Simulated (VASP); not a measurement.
# HfC in VASP: relaxation of the atoms with PBEsol

Aim: the relaxation of the atoms of HfC with PBEsol.

All numbers are computed with VASP 6.6.1; they aren't measurements. Logs are shortened: lines on timing, memory, paths and dates and some standing lists are left out, and cuts for length are marked.

### Step 1. The cell of the first run

The cell holds a slab with vacuum, 6 atoms: a = 3.258 Å, b = 3.258 Å, c = 23.650 Å, α = 90.00°, β = 90.00°, γ = 120.00°.

### Step 2. Relaxation of the atoms, PBEsol

INCAR

```
ALGO = Normal
DIPOL = 0.5 0.5 0.500
EDIFF = 1E-7
EDIFFG = -0.03
ENCUT = 520
GGA = PS
IBRION = 2
IDIPOL = 3
ISIF = 2
ISMEAR = 0
LASPH = T
LCHARG = F
LDIPOL = T
LREAL = F
LWAVE = F
NELM = 100
NSW = 90
PREC = Accurate
SIGMA = 0.1
```

KPOINTS

```
k-points
0
Gamma
  9 9 1
```

POSCAR

```
HfC
1.0
    3.2578677669      0.0000000000      0.0000000000
   -1.6289338835      2.8213962483      0.0000000000
    0.0000000000      0.0000000000     23.6500947320
Hf C
3 3
Selective dynamics
Direct
    0.3333333333      0.6666666667      0.3594065942  F F F
    0.0000000000      0.0000000000      0.4718813188  F F F
    0.6666666667      0.3333333333      0.5843560435  T T T
    0.6666666667      0.3333333333      0.4156439565  F F F
    0.3333333333      0.6666666667      0.5281186812  T T T
    0.0000000000      0.0000000000      0.6405934058  T T T
```

Potentials or basis: VASP PAW PBE potentials, release 64 (Hf_pv, C).

Started as:

```console
$ cat potpaw_PBE.64/Hf_pv/POTCAR potpaw_PBE.64/C/POTCAR > POTCAR
$ mpirun -np 1 vasp_std > vasp.out
```

OUTCAR:

```text
EDIFF = 1E-7
   EDIFFG = -0.03
   ENCUT = 520
   GGA = PS
   IBRION = 2
   ISIF = 2
   ISMEAR = 0
   LASPH = T
   LREAL = F
   NELM = 100
   NSW = 90
   PREC = Accurate

 ion  position               nearest neighbor table
   1  0.333  0.667  0.359-   4 2.30   4 2.30   4 2.30   2 3.26   2 3.26   2 3.26
   2  0.000  0.000  0.472-   4 2.30   4 2.30   4 2.30   5 2.30   5 2.30   5 2.30   1 3.26   1 3.26
                             1 3.26   3 3.26   3 3.26   3 3.26
   3  0.667  0.333  0.584-   5 2.30   5 2.30   6 2.30   6 2.30   6 2.30   5 2.30   2 3.26   2 3.26
                             2 3.26
   4  0.667  0.333  0.416-   1 2.30   1 2.30   2 2.30   2 2.30   2 2.30   1 2.30
   5  0.333  0.667  0.528-   3 2.30   3 2.30   3 2.30   2 2.30   2 2.30   2 2.30
   6  0.000  0.000  0.641-   3 2.30   3 2.30   3 2.30

  LATTYP: Found a hexagonal cell.
 ALAT       =     3.2578677669
 C/A-ratio  =     7.2593783493

  Lattice vectors:

 A1 = (   3.2578677669,   0.0000000000,   0.0000000000)
 A2 = (  -1.6289338835,   2.8213962483,   0.0000000000)
 A3 = (   0.0000000000,   0.0000000000,  23.6500947320)

Analysis of symmetry for initial positions (statically):
=====================================================================
 Subroutine PRICEL returns:
 Original cell was already a primitive cell.

 Routine SETGRP: Setting up the symmetry group for a
 hexagonal supercell.

 Subroutine GETGRP returns: Found  6 space group operations
 (whereof  6 operations were pure point group operations)
 out of a pool of 24 trial point group operations.

The static configuration has the point symmetry C_3v.

Analysis of symmetry for dynamics (positions and initial velocities):
=====================================================================
 Subroutine PRICEL returns:
 Original cell was already a primitive cell.

 Routine SETGRP: Setting up the symmetry group for a
 hexagonal supercell.

 Subroutine GETGRP returns: Found  6 space group operations
 (whereof  6 operations were pure point group operations)
 out of a pool of 24 trial point group operations.

The dynamic configuration has the point symmetry C_3v.

Analysis of constrained symmetry for selective dynamics:
=====================================================================
 Subroutine PRICEL returns:
 Original cell was already a primitive cell.

 Routine SETGRP: Setting up the symmetry group for a
 hexagonal supercell.

 Subroutine GETGRP returns: Found  6 space group operations
 (whereof  6 operations were pure point group operations)
 out of a pool of 24 trial point group operations.

The constrained configuration has the point symmetry C_3v.

 Subroutine INISYM returns: Found  6 space group operations
 (whereof  6 operations are pure point group operations),
 and found     1 'primitive' translations

----------------------------------------------------------------------------------------

                                     Primitive cell

  volume of cell :     217.3854

  direct lattice vectors                    reciprocal lattice vectors
     3.257867767  0.000000000  0.000000000     0.306949229  0.177217220  0.000000000
    -1.628933884  2.821396248  0.000000000     0.000000000  0.354434440  0.000000000
     0.000000000  0.000000000 23.650094732     0.000000000  0.000000000  0.042283129

  length of vectors
     3.257867767  3.257867767 23.650094732     0.354434440  0.354434440  0.042283129

  position of ions in fractional coordinates (direct lattice)
     0.333333333  0.666666667  0.359406594
     0.000000000  0.000000000  0.471881319
     0.666666667  0.333333333  0.584356044
     0.666666667  0.333333333  0.415643956
     0.333333333  0.666666667  0.528118681
     0.000000000  0.000000000  0.640593406

  ion indices of the primitive-cell ions
   primitive index   ion index
                 1           1
                 2           2
                 3           3
                 4           4
                 5           5
                 6           6

----------------------------------------------------------------------------------------

 KPOINTS: k-points

Automatic generation of k-mesh.
 Grid dimensions read from file:
 generate k-points for:    9    9    1

 Generating k-lattice:

  Cartesian coordinates                     Fractional coordinates (reciprocal lattice)
     0.034105470  0.019690802  0.000000000     0.111111111  0.000000000  0.000000000
     0.000000000  0.039381604  0.000000000     0.000000000  0.111111111  0.000000000
     0.000000000  0.000000000  0.042283129     0.000000000  0.000000000  1.000000000

  Length of vectors
     0.039381604  0.039381604  0.042283129

  Shift w.r.t. Gamma in fractional coordinates (k-lattice)
     0.000000000  0.000000000  0.000000000

 Subroutine IBZKPT returns following result:
 ===========================================

 Found     12 irreducible k-points:

 Following reciprocal coordinates:
            Coordinates               Weight
  0.000000  0.000000  0.000000      1.000000
  0.111111  0.000000  0.000000      6.000000
  0.222222 -0.000000  0.000000      6.000000
  0.333333 -0.000000  0.000000      6.000000
  0.444444 -0.000000  0.000000      6.000000
  0.111111  0.111111  0.000000      6.000000
  0.222222  0.111111  0.000000     12.000000
  0.333333  0.111111  0.000000     12.000000
  0.444444  0.111111  0.000000      6.000000
  0.222222  0.222222  0.000000      6.000000
  0.333333  0.222222  0.000000     12.000000
  0.333333  0.333333  0.000000      2.000000
   k-points           NKPTS =     12   k-points in BZ     NKDIM =     12   number of bands    NBANDS=     25
   number of dos      NEDOS =    301   number of ions     NIONS =      6
   total plane-waves  NPLWV = 103680
   dimension x,y,z NGX =    24 NGY =   24 NGZ =  180
   dimension x,y,z NGXF=    48 NGYF=   48 NGZF=  360
   ions per type =               3   3
   NGX,Y,Z   is equivalent  to a cutoff of  12.25, 12.25, 12.65 a.u.
   NGXF,Y,Z  is equivalent  to a cutoff of  24.49, 24.49, 25.31 a.u.
 SYSTEM =  unknown system
   PREC   = accura    normal or accurate (medium, high low for compatibility)
   ISTART =      0    job   : 0-new  1-cont  2-samecut
   ICHARG =      2    charge: 1-file 2-atom 10-const
   ISPIN  =      1    spin polarized calculation?
   LNONCOLLINEAR =      F non collinear calculations
   LSORBIT =      F    spin-orbit coupling
   LASPH  =      T    aspherical Exc in radial PAW
   ENCUT  =  520.0 eV  38.22 Ry    6.18 a.u.   6.06  6.06 43.97*2*pi/ulx,y,z
   NELM   =    100;   NELMIN=  2; NELMDL= -5     # of ELM steps
   EDIFF  = 0.1E-06   stopping-criterion for ELM
   LREAL  =      F    real-space projection
   EDIFFG = -.3E-01   stopping-criterion for IOM
   NSW    =     90    number of steps for IOM
   IBRION =      2    ionic relax: 0-MD 1-quasi-New 2-CG
   NFREE  =      1    steps in history (QN), initial steepest desc. (CG)
   ISIF   =      2    stress and relaxation
   ISYM   =      2    0-nonsym 1-usesym 2-fastsym
   POTIM  = 0.5000    time-step for ionic-motion
   TEBEG  =    0.0;   TEEND  =   0.0 temperature during run
   PSTRESS=    0.0 pullay stress
   NELECT =      42.0000    total number of electrons
   NUPDOWN=      -1.0000    fix difference up-down
   EMIN   =  10.00;   EMAX   =-10.00  energy-range for DOS
   EFERMI =   0.00;   METHOD = LEGACY
   ISMEAR =     0;   SIGMA  =   0.10  broadening in eV -4-tet -1-fermi 0-gaus
   EFERMI_NEDOS =   21; number of points for ismear=-14 and -15
   IALGO  =     38    algorithm
   IMIX   =      4    mixing-type and parameters
     AMIX     =   0.40;   BMIX     =  1.00
     AMIX_MAG =   1.60;   BMIX_MAG =  1.00
  volume/ion in A,a.u.               =      36.23       244.50
  Fermi-wavevector in a.u.,A,eV,Ry     =   0.946414  1.788463 12.186729  0.895699
  Thomas-Fermi vector in A             =   2.074409
   LORBIT       =      0    0 simple, 1 ext, 2 COOP (PROOUT), +10 PAW based schemes
   GGA     = PS    functional components
   LHFCALC =     F    Hartree Fock is set to
   AEXX    =    0.0000 exact exchange contribution
   IVDW    =     0    specifies the selected vdW correction
   LEPSILON=     F    determine dielectric tensor
   LRPA    =     F    only Hartree local field effects (RPA)
 conjugate gradient relaxation of ions
 non-spin polarized calculation
 Gauss-broadening in eV      SIGMA  =   0.10
  energy-cutoff  :      520.00
  volume of cell :      217.39
 maximum number of plane-waves:      5922
   NGX = 13   NGY = 13   NGZ = 87

 dipolmoment           0.000000      0.000000     -0.031724 electrons x Angstroem

--------------------------------------- Ionic step        1  -------------------------------------------

 number of electron      41.9999998 magnetization

 Free energy of the ion-electron system (eV)
  ---------------------------------------------------
  ext. energy  EPLUGINS =         0.00000000
  ---------------------------------------------------
  free energy    TOTEN  =       -59.83900073 eV

  energy without entropy =      -59.81239372  energy(sigma->0) =      -59.82569723

------------------------ aborting loop because EDIFF is reached ----------------------------------------

  FORCE on cell =-STRESS in cart. coord.  units (eV):
  Direction    XX          YY          ZZ          XY          YZ          ZX
  --------------------------------------------------------------------------------------
  -------------------------------------------------------------------------------------
  Total       -3.4638552     -3.4638552     -4.4990780      0.0000000      0.0000000      0.0000000
  in kB      -25.5293581    -25.5293581    -33.1591722      0.0000000      0.0000000      0.0000000
  external PRESSURE =     -28.0726295 kB  Pullay stress =       0.0000000 kB
[... 305 lines left out ...]
  energy  without entropy=      -59.9445526935  energy(sigma->0) =      -59.95642439

--------------------------------------- Ionic step        9  -------------------------------------------

 number of electron      41.9999995 magnetization

 dipolmoment           0.000000      0.000000      0.122817 electrons x Angstroem

 Free energy of the ion-electron system (eV)
  ---------------------------------------------------
  ext. energy  EPLUGINS =         0.00000000
  ---------------------------------------------------
  free energy    TOTEN  =       -59.96873944 eV

  energy without entropy =      -59.94439403  energy(sigma->0) =      -59.95656674

 E-fermi :  -1.6141     XC(G=0):  -5.1468

 val. band max:       -1.6361399209   @ k =   0.3333   0.3333   0.0000
 cond. band min:      -1.6124557994   @ k =   0.2222  -0.0000   0.0000
 fundamental gap:      0.0236841216
 Fermi energy:        -1.6140731425

 k-point     1 :       0.0000    0.0000    0.0000
  band No.  band energies     occupation
      1     -32.6192      2.00000
      2     -32.1175      2.00000
      3     -32.1175      2.00000
      4     -31.5360      2.00000
      5     -31.1459      2.00000
      6     -31.1459      2.00000
[... 325 lines left out ...]
     24       1.4110      0.00000
     25       1.8642      0.00000

------------------------ aborting loop because EDIFF is reached ----------------------------------------

 vacuum level on the upper side and lower side of the slab       (xc-potential included)         1.072        -1.308

  FORCE on cell =-STRESS in cart. coord.  units (eV):
  Direction    XX          YY          ZZ          XY          YZ          ZX
  --------------------------------------------------------------------------------------
  -------------------------------------------------------------------------------------
  Total       -1.3156080     -1.3156080     -2.2431911      0.0000000      0.0000000      0.0000000
  in kB       -9.6963136     -9.6963136    -16.5328008      0.0000000      0.0000000      0.0000000
  external PRESSURE =     -11.9751426 kB  Pullay stress =       0.0000000 kB

 VOLUME and BASIS-vectors are now :
 -----------------------------------------------------------------------------
  energy-cutoff  :      520.00
  volume of cell :      217.39
      direct lattice vectors                 reciprocal lattice vectors
     3.257867767  0.000000000  0.000000000     0.306949229  0.177217220  0.000000000
    -1.628933884  2.821396248  0.000000000     0.000000000  0.354434440  0.000000000
     0.000000000  0.000000000 23.650094732     0.000000000  0.000000000  0.042283129
[... 12 lines left out ...]
  FREE ENERGIE OF THE ION-ELECTRON SYSTEM (eV)
  ---------------------------------------------------
  free  energy   TOTEN  =       -59.9687394397 eV

  energy  without entropy=      -59.9443940342  energy(sigma->0) =      -59.95656674

 reached required accuracy - stopping structural energy minimisation

 vacuum level on the upper side and lower side of the slab         5.203         2.767
```

Run time: 10 min. Hardware: 1 thread of AMD EPYC 9R45 (Zen 5), shared host; peak memory 0.32 GiB.

What came out:

| Quantity | Value |
| --- | --- |
| Free energy | -59.9687 eV |
| Energy gained by relaxing | 21.6 meV/atom |
| Ionic steps | 9 |
| Band gap on the k mesh | zero (band 21 reaches -1.23 eV, above the bottom of band 22 at -1.64 eV) |

The path:
```
step  energy change (eV)  largest force on free atoms (eV/Å)  pressure (GPa)
   1              0.0000                              1.3545           -2.81
   2             -0.0915                              0.6066           -2.42
   3             -0.0989                              0.4515           -2.21
   4             -0.1118                              0.2970           -2.00
   5             -0.1165                              0.3597           -1.76
   6             -0.1240                              0.2493           -1.58
   7             -0.1291                              0.1405           -1.25
   8             -0.1293                              0.1058           -1.15
   9             -0.1297                              0.0201           -1.20
```

Final structure:
```cif
data_structure
_symmetry_space_group_name_H-M 'P 1'
_symmetry_Int_Tables_number 1
_cell_length_a 3.2579
_cell_length_b 3.2579
_cell_length_c 23.6501
_cell_angle_alpha 90.000
_cell_angle_beta 90.000
_cell_angle_gamma 120.000
_cell_volume 217.39
loop_
_atom_site_label
_atom_site_type_symbol
_atom_site_fract_x
_atom_site_fract_y
_atom_site_fract_z
_atom_site_occupancy
Hf1 Hf 0.33333 0.66667 0.35941 1
Hf2 Hf 0.00000 0.00000 0.47188 1
Hf3 Hf 0.66667 0.33333 0.58393 1
C1 C 0.66667 0.33333 0.41564 1
C2 C 0.33333 0.66667 0.52759 1
C3 C 0.00000 0.00000 0.63244 1
```

Levels at points of the mesh, in eV from the Fermi level:
```tsv
k point	band 17	band 18	band 19	band 20	band 21	band 22	band 23	band 24	band 25
(0.00, 0.00, 0.00)	-1.70	-1.70	-1.08	-0.17	0.38	0.38	1.70	1.77	1.77
```

Caveat: the PAW data sets were made with another functional, which shifts forces and pressure a little; spin-orbit coupling is left out, which moves the levels of the heavy elements.
